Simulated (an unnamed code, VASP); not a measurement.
# Cross-check of CrCuSe2 between VASP and the unnamed code

Aim: how closely do two programs agree when they are given the same cell, functional and k mesh?

Method: plane waves, with VASP 6.6.1 beside it; single point at r2SCAN and band structure at r2SCAN, in the unnamed code.

## 1. Set-up

The structure is trigonal, space group R3m (No. 160). The conventional cell has a = 3.676 Å, b = 3.676 Å, c = 19.370 Å, α = 90.00°, β = 90.00°, γ = 120.00°. Nearest to Cr lie 6 Se at 2.54 Å. Nearest to Cu lie 4 Se at 2.27 to 2.54 Å. Se has 1 Cu at 2.27 Å and 3 Cr at 2.54 Å nearest. Nearest to Se lie 3 Cu at 2.54 Å and 3 Cr at 2.54 Å. Farther neighbours and most contacts between anions are not listed.

Structure file:

```xyz
4
Lattice="1.8380 1.0612 6.4567 -1.8380 1.0612 6.4567 0.0000 -2.1223 6.4567" Properties=species:S:1:pos:R:3 pbc="T T T"
Cr    0.0000    0.0000    0.0000
Cu    0.0000    0.0000    2.7893
Se    0.0000    0.0000    5.0556
Se    0.0000    0.0000   14.3144
```

## 2. VASP: single point, r2SCAN

A single point gives forces, pressure and levels at one fixed geometry, so differences don't come from the geometry; what else differs is listed under the comparison.

Lines of VASP's logs that name or quote its potential files are left out.

Contents of INCAR:

```
SYSTEM = CrCuSe2
PREC = Accurate
ENCUT = 400
EDIFF = 1E-06
NELM = 100
ISMEAR = -1
SIGMA = 0.05
LREAL = .FALSE.
ALGO = Normal
METAGGA = R2SCAN
LASPH = .TRUE.
NBANDS = 28
ISPIN = 2
MAGMOM = 3 0.6 0 0
LMAXMIX = 4
LORBIT = 11
LWAVE = .FALSE.
LCHARG = .TRUE.
ISIF = 2
LELF = .TRUE.
LVHAR = .TRUE.
```

Contents of POSCAR:

```
CrCuSe2
1.0
    1.8380000000      1.0611697948      6.4566666667
   -1.8380000000      1.0611697948      6.4566666667
    0.0000000000     -2.1223395895      6.4566666667
Cr Cu Se
1 1 2
Direct
    0.0000000000      0.0000000000      0.0000000000
    0.1440000000      0.1440000000      0.1440000000
    0.2610000000      0.2610000000      0.2610000000
    0.7390000000      0.7390000000      0.7390000000
```

Contents of KPOINTS:

```
Automatic mesh
0
Gamma
7 7 7
0 0 0
```

PAW data sets: Cr_pv, Cu and Se (PBE family, release 64).

Started as:

```console
mpirun -np 4 vasp_std
```

Numbers of over 12 decimals in the logs are rounded to 6 here.

The log of the run:

```text
[banner, memory and clock lines left out]
running    4 mpi-ranks, on    1 nodes
 distrk:  each k-point on    4 cores,    1 groups
 distr:  one band on    1 cores,    4 groups

 POSCAR found type information on POSCAR CrCuSe
 POSCAR found :  3 types and       4 ions
|                                                                             |
|               ----> ADVICE to this user running VASP <----                  |
|                                                                             |
|     You enforced a specific xc type in the INCAR file but a different       |
|     [... a line on the potential file left out ...]
|     I HOPE YOU KNOW WHAT YOU ARE DOING!                                     |
|                                                                             |

 LDA part: xc-table for (None), standard interpolation
 POSCAR, INCAR and KPOINTS ok, starting setup
 FFT: planning ... GRIDC
 FFT: planning ... GRID_SOFT
 FFT: planning ... GRID
 WAVECAR not read
 entering main loop
       N       E                     dE             d eps       ncg     rms          rms(c)
DAV:   1     0.214116196320E+03    0.21412E+03   -0.14693E+04  5552   0.116E+03
DAV:   2    -0.445727496093E+02   -0.25869E+03   -0.24292E+03  4976   0.306E+02
DAV:   3    -0.637929075140E+02   -0.19220E+02   -0.18491E+02  6508   0.928E+01
DAV:   4    -0.643832619150E+02   -0.59035E+00   -0.58757E+00  6208   0.161E+01
DAV:   5    -0.644053547695E+02   -0.22093E-01   -0.22080E-01  7044   0.330E+00    0.148E+01
DAV:   6    -0.578462387576E+02    0.65591E+01   -0.28452E+01  5716   0.818E+01    0.141E+01
DAV:   7    -0.567449377691E+02    0.11013E+01   -0.52357E+00  6208   0.386E+01    0.526E+00
DAV:   8    -0.567710433847E+02   -0.26106E-01   -0.90495E-01  7156   0.269E+01    0.358E+00
DAV:   9    -0.567643597696E+02    0.66836E-02   -0.25205E-01  7788   0.118E+01    0.165E+00
DAV:  10    -0.567716686784E+02   -0.73089E-02   -0.42640E-02  6984   0.292E+00    0.757E-01
DAV:  11    -0.567713803358E+02    0.28834E-03   -0.11941E-02  6744   0.260E+00    0.403E-01
DAV:  12    -0.567716673143E+02   -0.28698E-03   -0.17801E-03  7704   0.727E-01    0.259E-01
DAV:  13    -0.567715430364E+02    0.12428E-03   -0.23803E-04  7576   0.160E-01    0.119E-01
DAV:  14    -0.567715370673E+02    0.59691E-05   -0.12950E-04  7112   0.240E-01    0.529E-02
DAV:  15    -0.567715200564E+02    0.17011E-04   -0.34202E-05  7016   0.131E-01    0.288E-02
DAV:  16    -0.567715296316E+02   -0.95752E-05   -0.69790E-06  6932   0.461E-02    0.873E-03
DAV:  17    -0.567715299841E+02   -0.35249E-06   -0.63952E-07  3324   0.730E-03
   1 F= -.56771530E+02 E0= -.56771089E+02  d E =-.881316E-03  mag=     3.0005
```

From OUTCAR (step 2):

```text
ion  position               nearest neighbor table
   1  0.000  0.000  0.000-   4 2.54   3 2.54   4 2.54   4 2.54   3 2.54   3 2.54   2 2.79
   2  0.144  0.144  0.144-   3 2.27   4 2.54   4 2.54   4 2.54   1 2.79
   3  0.261  0.261  0.261-   2 2.27   1 2.54   1 2.54   1 2.54
   4  0.739  0.739  0.739-   2 2.54   2 2.54   2 2.54   1 2.54   1 2.54   1 2.54

  LATTYP: Found a trigonal (rhomboedric) cell.
 ALAT       =     6.7965336590
 COS(alpha) =     0.8537330971

 Subroutine GETGRP returns: Found  6 space group operations
 (whereof  6 operations were pure point group operations)

The static configuration has the point symmetry C_3v.

 Found     44 irreducible k-points:

   k-points           NKPTS =     44   k-points in BZ     NKDIM =     44   number of bands    NBANDS=     28

   dimension x,y,z NGX =    48 NGY =   48 NGZ =   48
   dimension x,y,z NGXF=    96 NGYF=   96 NGZF=   96

   ENCUT  =  400.0 eV  29.40 Ry    5.42 a.u.  11.08 11.08 11.08*2*pi/ulx,y,z

   NELECT =      35.0000    total number of electrons

 k-points in reciprocal lattice and weights: Automatic mesh
   0.00000000  0.00000000  0.00000000       0.003
   0.14285714  0.00000000  0.00000000       0.017
   0.28571429  0.00000000  0.00000000       0.017
   0.42857143  0.00000000  0.00000000       0.017
   0.14285714  0.14285714  0.00000000       0.017
   0.28571429  0.14285714  0.00000000       0.035
   0.42857143  0.14285714 -0.00000000       0.035
  -0.42857143  0.14285714  0.00000000       0.035
  -0.28571429  0.14285714 -0.00000000       0.035
[...]
0.42857143  0.42857143  0.42857143       0.006
  -0.42857143  0.42857143  0.42857143       0.017

 average (electrostatic) potential at core
       1 -76.2839       2 -71.0023       3 -57.4032       4 -57.8409

 E-fermi :   5.3020

 spin component 1
 k-point     1 :       0.0000    0.0000    0.0000
  band No.  band energies     occupation
    ...
     15       3.0734      1.00000
     16       3.0734      1.00000
     17       4.7367      0.99999
     18       5.2325      0.80051
     19       5.2325      0.80051
     20       6.5208      0.00000
     21       6.9957      0.00000
     22       6.9957      0.00000
     23       7.8181      0.00000
     24      10.2664      0.00000
    ...

 k-point     2 :       0.1429    0.0000    0.0000
  band No.  band energies     occupation
    ...
     15       3.0253      1.00000
     16       3.0418      1.00000
     17       4.4266      1.00000
     18       4.9561      0.99901
     19       5.1269      0.97073
     20       6.1630      0.00000
     21       6.5378      0.00000
     22       6.7943      0.00000
     23       8.8995      0.00000
     24      10.9986      0.00000
    ...

 k-point     3 :       0.2857    0.0000    0.0000
  band No.  band energies     occupation
    ...
     15       3.0579      1.00000
     16       3.0889      1.00000
     17       3.7779      1.00000
     18       4.4149      1.00000
     19       4.7017      0.99999
     20       6.0127      0.00000
     21       6.5375      0.00000
     22       6.5510      0.00000
     23       9.7771      0.00000
     24      10.8477      0.00000
    ...

 k-point     4 :       0.4286    0.0000    0.0000
  band No.  band energies     occupation
    ...
     15       3.2311      1.00000
     16       3.2559      1.00000
     17       3.4144      1.00000
     18       3.8262      1.00000
     19       4.1589      1.00000
     20       6.0498      0.00000
     21       6.4392      0.00000
     22       6.5356      0.00000
     23       9.7224      0.00000
     24      10.4538      0.00000
    ...

 k-point     5 :       0.1429    0.1429    0.0000
  band No.  band energies     occupation
    ...
     15       3.0822      1.00000
     16       3.0990      1.00000
     17       4.3381      1.00000
     18       4.9987      0.99768
     19       5.0320      0.99550
     20       6.2722      0.00000
     21       6.5365      0.00000
     22       6.8574      0.00000
     23       8.8498      0.00000
     24      11.0269      0.00000
    ...

 k-point     6 :       0.2857    0.1429    0.0000
  band No.  band energies     occupation
    ...
     15       3.0523      1.00000
     16       3.1356      1.00000
     17       3.8411      1.00000
     18       4.5279      1.00000
     19       4.8105      0.99995
     20       6.1706      0.00000
     21       6.3791      0.00000
     22       6.5417      0.00000
     23       9.8911      0.00000
     24      11.3541      0.00000
    ...

  Total        0.3692524      0.3692524      0.2001892      0.0000000      0.0000000      0.0000000
  in kB        7.8296790      7.8296790      4.2448391      0.0000000      0.0000000      0.0000000
  external PRESSURE =       6.6347324 kB  Pullay stress =       0.0000000 kB

  energy-cutoff  :      400.00
  volume of cell :       75.56
      direct lattice vectors                 reciprocal lattice vectors
     1.838000000  1.061169795  6.456666667     0.272034820  0.157059377  0.051626226
    -1.838000000  1.061169795  6.456666667    -0.272034820  0.157059377  0.051626226
     0.000000000 -2.122339590  6.456666667     0.000000000 -0.314118754  0.051626226

 POSITION                                       TOTAL-FORCE (eV/Angst)
 -----------------------------------------------------------------------------------
      0.00000      0.00000      0.00000         0.000000     -0.000000     -0.945270
      0.00000      0.00000      2.78928         0.000000     -0.000000     -0.443867
      0.00000      0.00000      5.05557         0.000000      0.000000      0.646835
      0.00000      0.00000     14.31443         0.000000      0.000000      0.742302
 -----------------------------------------------------------------------------------
    total drift:                               -0.000000      0.000000      0.002068

  FREE ENERGIE OF THE ION-ELECTRON SYSTEM (eV)
  ---------------------------------------------------
  free  energy   TOTEN  =       -56.7715299841 eV

  energy  without entropy=      -56.7706486684  energy(sigma->0) =      -56.77108933

 total charge
# of ion       s       p       d       tot
------------------------------------------
    1        0.388   6.246   4.062  10.696
    2        0.360   0.309   9.308   9.976
    3        1.435   2.471   0.047   3.954
    4        1.433   2.481   0.055   3.969
--------------------------------------------------
tot          3.617  11.506  13.471  28.594

 magnetization (x)
# of ion       s       p       d       tot
------------------------------------------
    1        0.067   0.040   2.987   3.094
    2        0.004  -0.001  -0.028  -0.026
    3       -0.004  -0.128   0.009  -0.123
    4       -0.000  -0.067   0.009  -0.059
--------------------------------------------------
tot          0.066  -0.157   2.977   2.886

[... 6 further parts left out ...]
```

The cell holds one magnetic atom, so no antiferromagnetic order fits into it. With spin, VASP writes an ELF for each channel.

(Part 1 of 3 ends here.)

[Lines on the potential files, build, host, timing and source positions are cut from VASP's logs without a mark.]

[Logs are printed without paths, hosts, clocks, repeated set-up lines and the standing remarks that a program may print on its own settings, such as how far it seeks lower states.]

[Hosts, paths, dates, database ids (printed as entryN), source tags and the programs' standing remarks are cut or masked in the printed files.]
